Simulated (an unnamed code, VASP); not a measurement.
## TiS2 in two plane-wave programs

Aim: how closely do two programs agree when they are given the same cell, functional and k mesh? The cell is taken from a series of runs on this material, whose earlier steps may have relaxed, scaled, displaced or heated it; both programs get it as it stands.

Program: the unnamed code. Level of theory: plane waves, with VASP 6.6.1 beside it; PBE with D3(BJ). Results are calculated unless marked as measured.

### Step 1. Starting point

It takes space group P-3m1 (No. 164, trigonal). Conventional cell: a = 3.369 Å, b = 3.369 Å, c = 5.357 Å, α = 90.00°, β = 90.00°, γ = 120.00°. Nearest to S lie 3 Ti at 2.41 Å. Nearest to Ti lie 6 S at 2.41 Å. Farther neighbours and most contacts between anions are not listed.

### Step 2. VASP: zone-centre phonons, PBE with D3(BJ)

Second derivatives magnify differences that forces hide, and they need a tight electronic threshold.

Lines of VASP's logs that name or quote its potential files are left out.

INCAR reads:

```
SYSTEM = TiS2
PREC = Accurate
ENCUT = 500
EDIFF = 1E-08
NELM = 120
ISMEAR = 1
SIGMA = 0.2
LREAL = .FALSE.
ALGO = Normal
GGA = PE
IVDW = 12
NBANDS = 18
LASPH = .TRUE.
LORBIT = 11
LWAVE = .FALSE.
LCHARG = .FALSE.
ISIF = 2
IBRION = 6
NFREE = 2
POTIM = 0.015
NSW = 1
GGA_COMPAT = .FALSE.
KPAR = 2
```

POSCAR reads:

```
TiS2
1.0
    3.3687691094      0.0000000000      0.0000000000
   -1.6843845547      2.9174396282      0.0000000000
    0.0000000000      0.0000000000      5.3574494210
S Ti
2 1
Direct
    0.3333333330      0.6666666670      0.2642929963
    0.6666666670      0.3333333330      0.7357070037
    0.0000000000      0.0000000000      0.0000000000
```

KPOINTS reads:

```
Automatic mesh
0
Gamma
15 15 8
0 0 0
```

PAW data sets: S and Ti_sv (PBE family, release 64).

Started as:

```
$ mpirun -np 2 vasp_std
```

Numbers of over 12 decimals in the logs are rounded to 6 here.

What it wrote:

```text
[banner, memory and clock lines left out]
running    2 mpi-ranks, on    1 nodes
 distrk:  each k-point on    1 cores,    2 groups
 distr:  one band on    1 cores,    1 groups

 POSCAR found type information on POSCAR S Ti
 POSCAR found :  2 types and       3 ions
 LDA part: xc-table for (Slater+PW92), standard interpolation
 POSCAR, INCAR and KPOINTS ok, starting setup
 FFT: planning ... GRIDC
 FFT: planning ... GRID_SOFT
 FFT: planning ... GRID
 WAVECAR not read
 entering main loop
       N       E                     dE             d eps       ncg     rms          rms(c)
DAV:   1     0.207879955257E+03    0.20788E+03   -0.11543E+04  6912   0.133E+03
DAV:   2    -0.175341550528E+01   -0.20963E+03   -0.20388E+03  7242   0.350E+02
DAV:   3    -0.225826906934E+02   -0.20829E+02   -0.20335E+02 10044   0.103E+02
DAV:   4    -0.233764644875E+02   -0.79377E+00   -0.79223E+00  9004   0.190E+01
DAV:   5    -0.234036845407E+02   -0.27220E-01   -0.27212E-01 10244   0.335E+00    0.150E+01
DAV:   6    -0.208908243838E+02    0.25129E+01   -0.30643E+01  8524   0.465E+01    0.107E+01
DAV:   7    -0.200892093414E+02    0.80162E+00   -0.16328E+01  8854   0.301E+01    0.614E+00
DAV:   8    -0.198855443107E+02    0.20367E+00   -0.29119E+00  8186   0.140E+01    0.271E+00
DAV:   9    -0.198299800995E+02    0.55564E-01   -0.42536E-01  8548   0.525E+00    0.641E-01
DAV:  10    -0.198305913209E+02   -0.61122E-03   -0.17512E-02  7968   0.109E+00    0.357E-01
DAV:  11    -0.198322544371E+02   -0.16631E-02   -0.10313E-02 10466   0.733E-01    0.354E-01
DAV:  12    -0.198306059975E+02    0.16484E-02   -0.71384E-03  9706   0.603E-01    0.789E-02
DAV:  13    -0.198306383495E+02   -0.32352E-04   -0.16836E-04  7646   0.103E-01    0.530E-02
DAV:  14    -0.198306196885E+02    0.18661E-04   -0.67553E-05  9136   0.552E-02    0.106E-02
DAV:  15    -0.198306198314E+02   -0.14291E-06   -0.20397E-06  7796   0.116E-02    0.810E-03
DAV:  16    -0.198306189718E+02    0.85956E-06   -0.55116E-06  9366   0.154E-02    0.215E-03
DAV:  17    -0.198306190448E+02   -0.72995E-07   -0.27773E-07  7934   0.450E-03    0.142E-03
DAV:  18    -0.198306190500E+02   -0.51791E-08   -0.88313E-09  4686   0.908E-04
   1 F= -.21094362E+02 E0= -.21095143E+02  d E =0.234357E-02
[... from here on, the cycles between the ionic steps are left out ...]
   2 F= -.21093869E+02 E0= -.21094651E+02  d E =0.234466E-02
   3 F= -.21093869E+02 E0= -.21094651E+02  d E =0.234466E-02
   4 F= -.21093172E+02 E0= -.21093931E+02  d E =0.227463E-02
   5 F= -.21093096E+02 E0= -.21093899E+02  d E =0.241047E-02
   6 F= -.21094013E+02 E0= -.21094798E+02  d E =0.235450E-02
   7 F= -.21094013E+02 E0= -.21094798E+02  d E =0.235451E-02
   8 F= -.21092673E+02 E0= -.21093459E+02  d E =0.235690E-02
 Finite differences progress:
  Degree of freedom:   4/  4
  Displacement:        1/  2
  Total:               7/  8
 bond charge predicted
       N       E                     dE             d eps       ncg     rms          rms(c)
DAV:   1    -0.198010483368E+02    0.27881E-01   -0.24614E+00  8840   0.368E+01    0.438E-01
DAV:   2    -0.198286087390E+02   -0.27560E-01   -0.30544E-01  6922   0.465E+00    0.218E-01
DAV:   3    -0.198289526395E+02   -0.34390E-03   -0.60200E-03  9010   0.700E-01    0.129E-01
DAV:   4    -0.198289319498E+02    0.20690E-04   -0.13589E-03  8762   0.300E-01    0.826E-02
DAV:   5    -0.198289236482E+02    0.83016E-05   -0.30347E-04  8762   0.148E-01    0.316E-02
DAV:   6    -0.198289288838E+02   -0.52356E-05   -0.21574E-05  8456   0.400E-02    0.213E-02
DAV:   7    -0.198289292993E+02   -0.41547E-06   -0.26751E-06  8244   0.136E-02    0.761E-03
DAV:   8    -0.198289294213E+02   -0.12201E-06   -0.85705E-07  8362   0.727E-03    0.180E-03
DAV:   9    -0.198289294108E+02    0.10412E-07   -0.13957E-07  8206   0.293E-03    0.187E-03
DAV:  10    -0.198289294098E+02    0.10241E-08   -0.76274E-09  4378   0.614E-04
   9 F= -.21092673E+02 E0= -.21093459E+02  d E =0.235692E-02
 Finite differences progress:
  Degree of freedom:   4/  4
  Displacement:        2/  2
  Total:               8/  8
```

Hardware: 2 MPI ranks of Intel Xeon 6975P-C (Granite Rapids), shared host.

Parts of OUTCAR (step 2):

```text
ion  position               nearest neighbor table
   1  0.333  0.667  0.264-   3 2.41   3 2.41   3 2.41
   2  0.667  0.333  0.736-   3 2.41   3 2.41   3 2.41
   3  0.000  0.000  0.000-   1 2.41   2 2.41   1 2.41   2 2.41   2 2.41   1 2.41

  LATTYP: Found a hexagonal cell.
 ALAT       =     3.3687691094
 C/A-ratio  =     1.5903284692

 Subroutine GETGRP returns: Found 12 space group operations
 (whereof 12 operations were pure point group operations)

The static configuration has the point symmetry D_3d.

 Found    192 irreducible k-points:

   k-points           NKPTS =    192   k-points in BZ     NKDIM =    192   number of bands    NBANDS=     18

   dimension x,y,z NGX =    28 NGY =   28 NGZ =   40
   dimension x,y,z NGXF=    56 NGYF=   56 NGZF=   80

   ENCUT  =  500.0 eV  36.75 Ry    6.06 a.u.   6.14  6.14  9.77*2*pi/ulx,y,z

   NELECT =      24.0000    total number of electrons

 k-points in reciprocal lattice and weights: Automatic mesh
   0.00000000  0.00000000  0.00000000       0.001
   0.06666667  0.00000000  0.00000000       0.003
   0.13333333  0.00000000  0.00000000       0.003
   0.20000000  0.00000000  0.00000000       0.003
   0.26666667  0.00000000  0.00000000       0.003
   0.33333333  0.00000000  0.00000000       0.003
   0.40000000  0.00000000  0.00000000       0.003
   0.46666667  0.00000000  0.00000000       0.003
   0.06666667  0.06666667  0.00000000       0.003
[...]
0.33333333  0.26666667  0.50000000       0.007
   0.33333333  0.33333333  0.50000000       0.001

 Edisp (eV)   -1.26374

 average (electrostatic) potential at core
       1 -84.7726       2 -84.8241       3 -75.1732

 E-fermi :   6.4938

 k-point     1 :       0.0000    0.0000    0.0000
  band No.  band energies     occupation
    ...
      5      -7.6859      2.00000
      6      -5.5579      2.00000
      7       0.6431      2.00000
      8       3.5986      2.00000
      9       3.5986      2.00000
     10       6.6072      0.19050
     11       6.6072      0.19050
     12       6.8803     -0.01975
     13       7.0019     -0.00193
     14       7.0019     -0.00193
    ...

 k-point     2 :       0.0667    0.0000    0.0000
  band No.  band energies     occupation
    ...
      7       0.7123      2.00000
      8       3.5076      2.00000
      9       3.6183      2.00000
     10       6.0701      2.01072
     11       6.2797      2.06196
     12       6.8140     -0.04600
     13       7.1475     -0.00004
     14       7.2983     -0.00000
     15       7.5151     -0.00000
     16       9.7977     -0.00000
    ...

 k-point     3 :       0.1333    0.0000    0.0000
  band No.  band energies     occupation
    ...
      8       3.2762      2.00000
      9       3.6713      2.00000
     10       5.1577      2.00000
     11       5.8313      2.00003
     12       6.5546      0.51034
     13       7.1190     -0.00009
     14       7.6424     -0.00000
     15       7.7558     -0.00000
     16       9.7954     -0.00000
     17       9.8714     -0.00000
    ...

 Edisp (eV)   -1.26374

  Total      -0.02642    -0.02642     0.70528     0.00000    -0.00000     0.00000
  in kB      -0.80405    -0.80405    21.46063     0.00000    -0.00000     0.00000
  external pressure =        6.62 kB  Pullay stress =        0.00 kB

  energy-cutoff  :      500.00
  volume of cell :       52.65
      direct lattice vectors                 reciprocal lattice vectors
     3.368769109  0.000000000  0.000000000     0.296844327  0.171383152  0.000000000
    -1.684384555  2.917439628  0.000000000     0.000000000  0.342766305  0.000000000
     0.000000000  0.000000000  5.357449421     0.000000000  0.000000000  0.186655985

 POSITION                                       TOTAL-FORCE (eV/Angst)
 -----------------------------------------------------------------------------------
     -0.00000      1.94496      1.41594        -0.000000     -0.000000     -0.109441
      1.68438      0.97248      3.94151         0.000000     -0.000000     -0.115623
      0.00000      0.00000     -0.01500        -0.000000      0.000000      0.225064
 -----------------------------------------------------------------------------------
    total drift:                                0.000001     -0.000000      0.000373

  FREE ENERGIE OF THE ION-ELECTRON SYSTEM (eV)
  ---------------------------------------------------
  free  energy   TOTEN  =       -21.0926733750 eV

  energy  without entropy=      -21.0950302946  energy(sigma->0) =      -21.09345901

 Eigenvectors and eigenvalues of the dynamical matrix
 ----------------------------------------------------

   1 f  =   11.562697 THz    72.650570 2PiTHz  385.690067 cm-1    47.819452 meV
             X         Y         Z           dx          dy          dz
     -0.000000  1.944960  1.415936    -0.000000    0.000000   -0.462160
      1.684385  0.972480  3.941513     0.000000    0.000000   -0.462160
      0.000000  0.000000  0.000000    -0.000000   -0.000000    0.756847

   2 f  =   10.452515 THz    65.675088 2PiTHz  348.658365 cm-1    43.228108 meV
             X         Y         Z           dx          dy          dz
     -0.000000  1.944960  1.415936    -0.000000    0.000000   -0.707107
      1.684385  0.972480  3.941513     0.000000   -0.000000    0.707107
      0.000000  0.000000  0.000000     0.000000    0.000000    0.000000

   3 f  =    7.408818 THz    46.550975 2PiTHz  247.131559 cm-1    30.640394 meV
             X         Y         Z           dx          dy          dz
     -0.000000  1.944960  1.415936    -0.707107    0.000001    0.000000
      1.684385  0.972480  3.941513     0.707107   -0.000001   -0.000000
      0.000000  0.000000  0.000000     0.000000   -0.000000   -0.000000

   4 f  =    7.408818 THz    46.550975 2PiTHz  247.131559 cm-1    30.640394 meV
             X         Y         Z           dx          dy          dz
     -0.000000  1.944960  1.415936     0.000001    0.707107    0.000000
      1.684385  0.972480  3.941513    -0.000001   -0.707107   -0.000000
      0.000000  0.000000  0.000000     0.000000   -0.000000    0.000000

   5 f  =    5.257266 THz    33.032376 2PiTHz  175.363515 cm-1    21.742295 meV
             X         Y         Z           dx          dy          dz
     -0.000000  1.944960  1.415936    -0.462036   -0.000001   -0.000000
      1.684385  0.972480  3.941513    -0.462036   -0.000001    0.000000
      0.000000  0.000000  0.000000     0.756998    0.000001    0.000000

   6 f  =    5.257266 THz    33.032376 2PiTHz  175.363515 cm-1    21.742295 meV
             X         Y         Z           dx          dy          dz
     -0.000000  1.944960  1.415936    -0.000001    0.462036   -0.000000
      1.684385  0.972480  3.941513    -0.000001    0.462036   -0.000000
      0.000000  0.000000  0.000000     0.000001   -0.756998   -0.000000

   7 f/i=    0.002655 THz     0.016679 2PiTHz    0.088547 cm-1     0.010978 meV
             X         Y         Z           dx          dy          dz
     -0.000000  1.944960  1.415936    -0.001788    0.535275    0.000000
      1.684385  0.972480  3.941513    -0.001788    0.535275    0.000000
      0.000000  0.000000  0.000000    -0.002182    0.653414    0.000000

   8 f/i=    0.002655 THz     0.016679 2PiTHz    0.088547 cm-1     0.010978 meV
             X         Y         Z           dx          dy          dz
     -0.000000  1.944960  1.415936    -0.535275   -0.001788   -0.000000
      1.684385  0.972480  3.941513    -0.535275   -0.001788   -0.000000
      0.000000  0.000000  0.000000    -0.653414   -0.002182   -0.000000

   9 f/i=    0.003172 THz     0.019928 2PiTHz    0.105796 cm-1     0.013117 meV
             X         Y         Z           dx          dy          dz
     -0.000000  1.944960  1.415936     0.000000    0.000000   -0.535172
      1.684385  0.972480  3.941513     0.000000    0.000000   -0.535172
      0.000000  0.000000  0.000000     0.000000    0.000000   -0.653592

 ELASTIC MODULI CONTR FROM IONIC RELAXATION (kBar)
 Direction    XX          YY          ZZ          XY          YZ          ZX
 --------------------------------------------------------------------------------
 XX        -399.6470   -274.6924   -580.3559      0.0000    208.0542     -0.0000
 YY        -274.6924   -399.6470   -580.3559      0.0000   -208.0542     -0.0000
 ZZ        -580.3559   -580.3559   -998.9419      0.0000      0.0000     -0.0000
 XY           0.0000      0.0000      0.0000    -62.4773      0.0000    208.0540
 YZ         208.0542   -208.0542      0.0000      0.0000   -692.8359     -0.0000
 ZX          -0.0000     -0.0000     -0.0000    208.0540     -0.0000   -692.8351
 --------------------------------------------------------------------------------

 total charge
# of ion       s       p       d       tot
------------------------------------------
    1        1.358   2.381   0.000   3.739
    2        1.358   2.381   0.000   3.739
    3        2.192   6.202   1.837  10.231
--------------------------------------------------
tot          4.908  10.963   1.837  17.708

[... 3 further parts left out ...]
```

This run has no spin polarisation, so a moment on Ti, if there is one, isn't seen. The last energy, forces, stress and levels in OUTCAR belong to the last displaced cell, not to the cell of POSCAR.

Levels, forces or a CONTCAR printed for this step are those of its last displaced cell, not of the structure at rest.

(Part 1 of 2 ends here.)

[Lines on the potential files, build, host, timing and source positions are cut from VASP's logs without a mark.]

[Logs are printed without paths, hosts, clocks, repeated set-up lines and the standing remarks that a program may print on its own settings, such as how far it seeks lower states.]

[Hosts, paths, dates, database ids (printed as entryN), source tags and the programs' standing remarks are cut or masked in the printed files.]

[VASP runs that did not converge can be left out without a line of their own.]
